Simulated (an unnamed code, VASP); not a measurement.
# B2Ru in two plane-wave programs, part 2 of 2

One calculation is typed for both programs; each brings its own data sets. How far apart do they land? The structure shown comes from an earlier run, which isn't shown and may have moved the atoms alone.

VASP 6.6.1 and the unnamed code.

So far: The structure; the unnamed code: elastic constants, LDA.

### 3. VASP: elastic constants, LDA

Level of this step: LDA; plane waves and PAW (B, Ru_pv) (VASP).

The same cell, functional (in two slightly different forms), mesh and smearing now go to VASP, with its own data sets.

Lines of VASP's logs that name or quote its potential files are left out.

INCAR reads:

```
SYSTEM = B2Ru
PREC = Accurate
ENCUT = 500
EDIFF = 1E-08
NELM = 120
ISMEAR = 0
SIGMA = 0.1
LREAL = .FALSE.
ALGO = Normal
GGA = CA
NBANDS = 26
LASPH = .TRUE.
LORBIT = 11
LWAVE = .FALSE.
LCHARG = .FALSE.
ISIF = 3
IBRION = 6
NFREE = 2
POTIM = 0.015
NSW = 1
GGA_COMPAT = .FALSE.
KPAR = 2
```

POSCAR reads:

```
B2Ru
1.0
    2.8297176403      0.0000000000      0.0000000000
    0.0000000000      4.5961784452      0.0000000000
    0.0000000000      0.0000000000      4.0034316740
B Ru
4 2
Direct
    0.0000000000      0.8048120252      0.3631168466
    0.0000000000      0.1951879748      0.3631168466
    0.5000000000      0.3048120252      0.6368831534
    0.5000000000      0.6951879748      0.6368831534
    0.0000000000      0.0000000000      0.8487901088
    0.5000000000      0.5000000000      0.1512098912
```

KPOINTS reads:

```
Automatic mesh
0
Gamma
10 6 8
0 0 0
```

Potentials, in the order of the species: B and Ru_pv (LDA family, release 64).

Launch:

```bash
> mpirun -np 2 vasp_std
```

Numbers of over 12 decimals in the logs are rounded to 6 here.

Output:

```text
[banner, memory and clock lines left out]
running    2 mpi-ranks, on    1 nodes
 distrk:  each k-point on    1 cores,    2 groups
 distr:  one band on    1 cores,    1 groups

 POSCAR found type information on POSCAR B Ru
 POSCAR found :  2 types and       6 ions
 LDA part: xc-table for (Slater(with rela. corr.)+CA(PZ))
 , standard interpolation
 POSCAR, INCAR and KPOINTS ok, starting setup
 FFT: planning ... GRIDC
 FFT: planning ... GRID_SOFT
 FFT: planning ... GRID
 WAVECAR not read
 entering main loop
       N       E                     dE             d eps       ncg     rms          rms(c)
DAV:   1     0.338155753931E+03    0.33816E+03   -0.21874E+04  6240   0.154E+03
DAV:   2    -0.438428067639E+02   -0.38200E+03   -0.37435E+03  6556   0.444E+02
DAV:   3    -0.595954934050E+02   -0.15753E+02   -0.15520E+02  7684   0.843E+01
DAV:   4    -0.597998821512E+02   -0.20439E+00   -0.20398E+00  7388   0.920E+00
DAV:   5    -0.598028239477E+02   -0.29418E-02   -0.29408E-02  7782   0.112E+00    0.389E+01
DAV:   6    -0.548716658364E+02    0.49312E+01   -0.52080E+01  6858   0.551E+01    0.920E+00
DAV:   7    -0.532146729052E+02    0.16570E+01   -0.14138E+01  6714   0.296E+01    0.733E+00
DAV:   8    -0.531010756168E+02    0.11360E+00   -0.44215E-01  7046   0.489E+00    0.196E+00
DAV:   9    -0.530944268968E+02    0.66487E-02   -0.36288E-02  7154   0.117E+00    0.236E-01
DAV:  10    -0.530937479463E+02    0.67895E-03   -0.40117E-03  7178   0.476E-01    0.829E-02
DAV:  11    -0.530937278867E+02    0.20060E-04   -0.32260E-04  6942   0.144E-01    0.245E-02
DAV:  12    -0.530937289434E+02   -0.10566E-05   -0.18559E-05  7802   0.344E-02    0.130E-02
DAV:  13    -0.530937277755E+02    0.11679E-05   -0.47878E-06  7090   0.162E-02    0.115E-03
DAV:  14    -0.530937277973E+02   -0.21870E-07   -0.27481E-07  7254   0.369E-03    0.129E-03
DAV:  15    -0.530937277929E+02    0.44702E-08   -0.51622E-08  6510   0.179E-03
   1 F= -.53093728E+02 E0= -.53090473E+02  d E =-.651033E-02
[... from here on, the cycles between the ionic steps are left out ...]
   2 F= -.53078213E+02 E0= -.53074867E+02  d E =-.669092E-02
   3 F= -.53068504E+02 E0= -.53065438E+02  d E =-.613236E-02
  18 F= -.53091456E+02 E0= -.53088194E+02  d E =-.652298E-02
  19 F= -.53092232E+02 E0= -.53088985E+02  d E =-.649424E-02
  20 F= -.53092553E+02 E0= -.53089306E+02  d E =-.649433E-02
  21 F= -.53092553E+02 E0= -.53089306E+02  d E =-.649426E-02
  22 F= -.53091794E+02 E0= -.53088603E+02  d E =-.638185E-02
  23 F= -.53091794E+02 E0= -.53088603E+02  d E =-.638185E-02
  24 F= -.53090861E+02 E0= -.53087444E+02  d E =-.683482E-02
 Finite differences progress:
  Degree of freedom:  12/ 12
  Displacement:        1/  2
  Total:              23/ 24
 bond charge predicted
       N       E                     dE             d eps       ncg     rms          rms(c)
DAV:   1    -0.530584728965E+02    0.32388E-01   -0.65508E+00  7614   0.350E+01    0.532E-01
DAV:   2    -0.530908105836E+02   -0.32338E-01   -0.34129E-01  6430   0.462E+00    0.282E-01
DAV:   3    -0.530903375516E+02    0.47303E-03   -0.10277E-02  7462   0.101E+00    0.201E-01
DAV:   4    -0.530900231441E+02    0.31441E-03   -0.14257E-03  7312   0.390E-01    0.997E-02
DAV:   5    -0.530899527595E+02    0.70385E-04   -0.30734E-04  6968   0.173E-01    0.260E-02
DAV:   6    -0.530899502864E+02    0.24731E-05   -0.44358E-05  6990   0.539E-02    0.160E-02
DAV:   7    -0.530899494794E+02    0.80700E-06   -0.33944E-06  7206   0.151E-02    0.488E-03
DAV:   8    -0.530899494051E+02    0.74306E-07   -0.42640E-07  7716   0.585E-03    0.140E-03
DAV:   9    -0.530899494019E+02    0.32351E-08   -0.47711E-08  6316   0.185E-03
  25 F= -.53089949E+02 E0= -.53086852E+02  d E =-.619517E-02
 Finite differences progress:
  Degree of freedom:  12/ 12
  Displacement:        2/  2
  Total:              24/ 24
```

OUTCAR, selected parts (step 3):

```text
ion  position               nearest neighbor table
   1  0.000  0.805  0.363-   2 1.79   4 1.86   4 1.86   5 2.14   6 2.16   6 2.16   5 2.25
   2  0.000  0.195  0.363-   1 1.79   3 1.86   3 1.86   5 2.14   6 2.16   6 2.16   5 2.25
   3  0.500  0.305  0.637-   4 1.79   2 1.86   2 1.86   6 2.14   5 2.16   5 2.16   6 2.25
   4  0.500  0.695  0.637-   3 1.79   1 1.86   1 1.86   6 2.14   5 2.16   5 2.16   6 2.25
   5  0.000  0.000  0.849-   1 2.14   2 2.14   3 2.16   4 2.16   3 2.16   4 2.16   1 2.25   2 2.25
                             6 2.96   6 2.96   6 2.96   6 2.96
   6  0.500  0.500  0.151-   3 2.14   4 2.14   1 2.16   2 2.16   1 2.16   2 2.16   3 2.25   4 2.25
                             5 2.96   5 2.96   5 2.96   5 2.96

  LATTYP: Found a simple orthorhombic cell.
 ALAT       =     2.8297176403
 B/A-ratio  =     1.4147813255
 C/A-ratio  =     1.6242533812

 Subroutine GETGRP returns: Found  8 space group operations
 (whereof  4 operations were pure point group operations)

The static configuration has the point symmetry C_2v.
 The point group associated with its full space group is D_2h.

 Found    120 irreducible k-points:

   k-points           NKPTS =    120   k-points in BZ     NKDIM =    120   number of bands    NBANDS=     26

   dimension x,y,z NGX =    24 NGY =   36 NGZ =   30
   dimension x,y,z NGXF=    48 NGYF=   72 NGZF=   60

   ENCUT  =  500.0 eV  36.75 Ry    6.06 a.u.   5.16  8.38  7.30*2*pi/ulx,y,z

   NELECT =      40.0000    total number of electrons

 k-points in reciprocal lattice and weights: Automatic mesh
   0.00000000  0.00000000  0.00000000       0.002
   0.10000000  0.00000000  0.00000000       0.004
   0.20000000  0.00000000  0.00000000       0.004
   0.30000000  0.00000000  0.00000000       0.004
   0.40000000  0.00000000  0.00000000       0.004
   0.50000000  0.00000000  0.00000000       0.002
   0.00000000  0.16666667  0.00000000       0.004
   0.10000000  0.16666667  0.00000000       0.008
   0.20000000  0.16666667  0.00000000       0.008
[...]
--------------------------------------------------------------------------------

 Eigenvectors and eigenvalues of the dynamical matrix
 ----------------------------------------------------

   1 f  =   25.686843 THz   161.395193 2PiTHz  856.820847 cm-1   106.232198 meV
             X         Y         Z           dx          dy          dz
      0.000000  3.699060  1.453713    -0.000000    0.473960    0.144545
      0.000000  0.897119  1.453713    -0.000000   -0.473960    0.144545
      1.414859  1.400970  2.549718     0.000000   -0.473960    0.144545
      1.414859  3.195208  2.549718    -0.000000    0.473960    0.144545
      0.000000  0.000000  3.398073     0.000000    0.000000   -0.094542
      1.414859  2.298089  0.605358     0.000000   -0.000000   -0.094542

   2 f  =   21.595622 THz   135.689296 2PiTHz  720.352416 cm-1    89.312277 meV
             X         Y         Z           dx          dy          dz
      0.000000  3.699060  1.453713     0.000000    0.353052    0.352923
      0.000000  0.897119  1.453713     0.000000   -0.353052    0.352923
      1.414859  1.400970  2.549718    -0.000000    0.353052   -0.352923
      1.414859  3.195208  2.549718    -0.000000   -0.353052   -0.352923
      0.000000  0.000000  3.398073     0.000000    0.000000   -0.039986
      1.414859  2.298089  0.605358    -0.000000   -0.000000    0.039986

   3 f  =   21.257912 THz   133.567399 2PiTHz  709.087609 cm-1    87.915619 meV
             X         Y         Z           dx          dy          dz
      0.000000  3.699060  1.453713    -0.000000    0.115284    0.485895
      0.000000  0.897119  1.453713     0.000000    0.115284   -0.485895
      1.414859  1.400970  2.549718    -0.000000   -0.115284    0.485895
      1.414859  3.195208  2.549718     0.000000   -0.115284   -0.485895
      0.000000  0.000000  3.398073    -0.000000   -0.035089   -0.000000
      1.414859  2.298089  0.605358     0.000000    0.035089    0.000000

   4 f  =   20.635372 THz   129.655869 2PiTHz  688.321933 cm-1    85.341005 meV
             X         Y         Z           dx          dy          dz
      0.000000  3.699060  1.453713    -0.000000   -0.352428    0.346487
      0.000000  0.897119  1.453713    -0.000000    0.352428    0.346487
      1.414859  1.400970  2.549718     0.000000   -0.352428   -0.346487
      1.414859  3.195208  2.549718     0.000000    0.352428   -0.346487
      0.000000  0.000000  3.398073    -0.000000    0.000000   -0.107153
      1.414859  2.298089  0.605358     0.000000    0.000000    0.107153

   5 f  =   20.265392 THz   127.331214 2PiTHz  675.980719 cm-1    83.810890 meV
             X         Y         Z           dx          dy          dz
      0.000000  3.699060  1.453713     0.498497    0.000000    0.000000
      0.000000  0.897119  1.453713     0.498497    0.000000   -0.000000
      1.414859  1.400970  2.549718    -0.498497    0.000000   -0.000000
      1.414859  3.195208  2.549718    -0.498497    0.000000    0.000000
      0.000000  0.000000  3.398073     0.054786   -0.000000   -0.000000
      1.414859  2.298089  0.605358    -0.054786   -0.000000    0.000000

   6 f  =   20.075749 THz   126.139653 2PiTHz  669.654914 cm-1    83.026590 meV
             X         Y         Z           dx          dy          dz
      0.000000  3.699060  1.453713     0.000000   -0.222372   -0.435849
      0.000000  0.897119  1.453713     0.000000   -0.222372    0.435849
      1.414859  1.400970  2.549718    -0.000000   -0.222372    0.435849
      1.414859  3.195208  2.549718    -0.000000   -0.222372   -0.435849
      0.000000  0.000000  3.398073     0.000000    0.145508    0.000000
      1.414859  2.298089  0.605358    -0.000000    0.145508   -0.000000

   7 f  =   19.423914 THz   122.044051 2PiTHz  647.912029 cm-1    80.330817 meV
             X         Y         Z           dx          dy          dz
      0.000000  3.699060  1.453713     0.500000    0.000000   -0.000000
      0.000000  0.897119  1.453713    -0.500000    0.000000    0.000000
      1.414859  1.400970  2.549718     0.500000   -0.000000    0.000000
      1.414859  3.195208  2.549718    -0.500000   -0.000000   -0.000000
      0.000000  0.000000  3.398073     0.000000    0.000000    0.000000
      1.414859  2.298089  0.605358     0.000000    0.000000    0.000000

   8 f  =   17.660927 THz   110.966878 2PiTHz  589.105117 cm-1    73.039693 meV
             X         Y         Z           dx          dy          dz
      0.000000  3.699060  1.453713    -0.000000    0.159255   -0.430194
      0.000000  0.897119  1.453713    -0.000000   -0.159255   -0.430194
      1.414859  1.400970  2.549718    -0.000000   -0.159255   -0.430194
      1.414859  3.195208  2.549718    -0.000000    0.159255   -0.430194
      0.000000  0.000000  3.398073     0.000000   -0.000000    0.281321
      1.414859  2.298089  0.605358     0.000000    0.000000    0.281321

   9 f  =   16.980302 THz   106.690384 2PiTHz  566.401906 cm-1    70.224855 meV
             X         Y         Z           dx          dy          dz
      0.000000  3.699060  1.453713     0.000000   -0.482948    0.111199
      0.000000  0.897119  1.453713    -0.000000   -0.482948   -0.111199
      1.414859  1.400970  2.549718    -0.000000    0.482948    0.111199
      1.414859  3.195208  2.549718    -0.000000    0.482948   -0.111199
      0.000000  0.000000  3.398073    -0.000000   -0.093770   -0.000000
      1.414859  2.298089  0.605358    -0.000000    0.093770    0.000000

  10 f  =   13.952450 THz    87.665829 2PiTHz  465.403635 cm-1    57.702671 meV
             X         Y         Z           dx          dy          dz
      0.000000  3.699060  1.453713     0.500000   -0.000000    0.000000
      0.000000  0.897119  1.453713    -0.500000   -0.000000   -0.000000
      1.414859  1.400970  2.549718    -0.500000   -0.000000   -0.000000
      1.414859  3.195208  2.549718     0.500000   -0.000000    0.000000
      0.000000  0.000000  3.398073    -0.000000    0.000000   -0.000000
      1.414859  2.298089  0.605358    -0.000000    0.000000    0.000000

  11 f  =   13.413014 THz    84.276456 2PiTHz  447.410004 cm-1    55.471746 meV
             X         Y         Z           dx          dy          dz
      0.000000  3.699060  1.453713     0.453806   -0.000000    0.000000
      0.000000  0.897119  1.453713     0.453806   -0.000000   -0.000000
      1.414859  1.400970  2.549718     0.453806   -0.000000   -0.000000
      1.414859  3.195208  2.549718     0.453806   -0.000000    0.000000
      0.000000  0.000000  3.398073    -0.296850    0.000000    0.000000
      1.414859  2.298089  0.605358    -0.296850    0.000000    0.000000

  12 f  =   13.128434 THz    82.488383 2PiTHz  437.917418 cm-1    54.294816 meV
             X         Y         Z           dx          dy          dz
      0.000000  3.699060  1.453713    -0.000000   -0.395518    0.245022
      0.000000  0.897119  1.453713    -0.000000   -0.395518   -0.245022
      1.414859  1.400970  2.549718    -0.000000   -0.395518   -0.245022
      1.414859  3.195208  2.549718    -0.000000   -0.395518    0.245022
      0.000000  0.000000  3.398073     0.000000    0.258958   -0.000000
      1.414859  2.298089  0.605358     0.000000    0.258958   -0.000000

  13 f  =    8.496901 THz    53.387601 2PiTHz  283.426095 cm-1    35.140341 meV
             X         Y         Z           dx          dy          dz
      0.000000  3.699060  1.453713    -0.000000    0.033888   -0.073430
      0.000000  0.897119  1.453713    -0.000000   -0.033888   -0.073430
      1.414859  1.400970  2.549718    -0.000000    0.033888    0.073430
      1.414859  3.195208  2.549718    -0.000000   -0.033888    0.073430
      0.000000  0.000000  3.398073     0.000000    0.000000   -0.697796
      1.414859  2.298089  0.605358    -0.000000   -0.000000    0.697796
    [... 43 further lines ...]
      0.000000  0.000000  3.398073     0.000000    0.641691    0.000000
      1.414859  2.298089  0.605358     0.000000    0.641691    0.000000

 ELASTIC MODULI CONTR FROM IONIC RELAXATION (kBar)
 Direction    XX          YY          ZZ          XY          YZ          ZX
 --------------------------------------------------------------------------------
 XX        -521.0525    227.4020    141.0787     -0.0000     -0.0000      0.0000
 YY         227.4020   -291.2244   -348.7966      0.0000      0.0000     -0.0000
 ZZ         141.0787   -348.7966   -616.9735      0.0000      0.0000     -0.0000
 XY          -0.0000      0.0000      0.0000   -291.3012      0.0000      0.0000
 YZ          -0.0000      0.0000      0.0000      0.0000   -686.2421     -0.0000
 ZX           0.0000     -0.0000     -0.0000      0.0000     -0.0000   -845.7104
 --------------------------------------------------------------------------------

 TOTAL ELASTIC MODULI (kBar)
 Direction    XX          YY          ZZ          XY          YZ          ZX
 --------------------------------------------------------------------------------
 XX        5051.5542   2110.2816   1411.0676     -0.0000     -0.0000      0.0000
 YY        2110.2816   5693.6548   1705.3775      0.0000      0.0000     -0.0000
 ZZ        1411.0676   1705.3775   7772.9176      0.0000      0.0000     -0.0000
 XY          -0.0000      0.0000      0.0000   1862.2913      0.0000      0.0000
 YZ          -0.0000      0.0000      0.0000      0.0000   2268.6935     -0.0000
 ZX           0.0000     -0.0000     -0.0000      0.0000     -0.0000    980.7098
 --------------------------------------------------------------------------------

 total charge
# of ion       s       p       d       tot
------------------------------------------
    1        0.688   1.248   0.000   1.936
    2        0.688   1.248   0.000   1.936
    3        0.688   1.248   0.000   1.936
    4        0.688   1.248   0.000   1.936
    5        0.392   6.426   6.167  12.985
    6        0.392   6.426   6.167  12.985
--------------------------------------------------
tot          3.536  17.843  12.333  33.712
```

CONTCAR:

```
B2Ru
   1.00000000000000
     2.8297176403000002    0.0000000000000000    0.0000000000000000
     0.0000000000000000    4.5961784451999996    0.0000000000000000
     0.0000000000000000    0.0000000000000000    4.0034316739999998
  B               Ru
     4     2
Direct
     0.0000000000000000    0.8048120252000004    0.3631168466000005
     0.0000000000000000    0.1951879747999996    0.3631168466000005
     0.5000000000000000    0.3048120252000004    0.6368831533999995
     0.5000000000000000    0.6951879747999996    0.6368831533999995
     0.0000000000000000    0.0000000000000000    0.8450433232366532
     0.5000000000000000    0.5000000000000000    0.1512098911999971
```

Levels, forces or a CONTCAR printed for this step are those of its last displaced cell, not of the structure at rest.

### 4. Side by side

Known differences besides the potentials themselves: the two LDA forms differ slightly; the data sets hold 44 valence electrons in the unnamed code (on its default PAW (the set named soft_2) files) and 40 in VASP; the cutoff is 290 eV in the unnamed code and 500 eV in VASP; VASP's log shows a relativistic correction to its local exchange, the unnamed code's none; VASP takes each elastic constant from one size of strain, the unnamed code from those that its log lists; the unnamed code's log warns that its cutoff lies below the recommended one. Total energies have different zeros and are not compared.

The two programs side by side:

```csv
quantity,unnamed code,VASP,difference
C11 (GPa),503.6,505.2,-0.31 %
C22 (GPa),565.9,569.4,-0.61 %
C33 (GPa),757.7,777.3,-2.51 %
C12 (GPa),202.1,211.0,-4.21 %
C13 (GPa),134.5,141.1,-4.71 %
C23 (GPa),159.2,170.5,-6.64 %
C44 (GPa),216.4,226.9,-4.61 %
C55 (GPa),92.2,98.1,-6.01 %
C66 (GPa),183.4,186.2,-1.49 %
```

### 5. Summary of results

- difference in C23 (elastic constants, LDA): -6.6 %

In words: The difference in C23 is -6.6 % (elastic constants, LDA), beyond the 5 % picked in this series as the mark of a large difference. The data sets hold unlike numbers of valence electrons (44 in the unnamed code and 40 in VASP), so part of the differences may come from the potentials. Such differences can come from data sets, numerical settings and the points named under the comparisons, not from the functional's error against experiment.

[Lines on the potential files, build, host, timing and source positions are cut from VASP's logs without a mark.]

[Logs are printed without paths, hosts, clocks, repeated set-up lines and the standing remarks that a program may print on its own settings, such as how far it seeks lower states.]

[Hosts, paths, dates, database ids (printed as entryN), source tags and the programs' standing remarks are cut or masked in the printed files.]

[VASP runs that did not converge can be left out without a line of their own.]
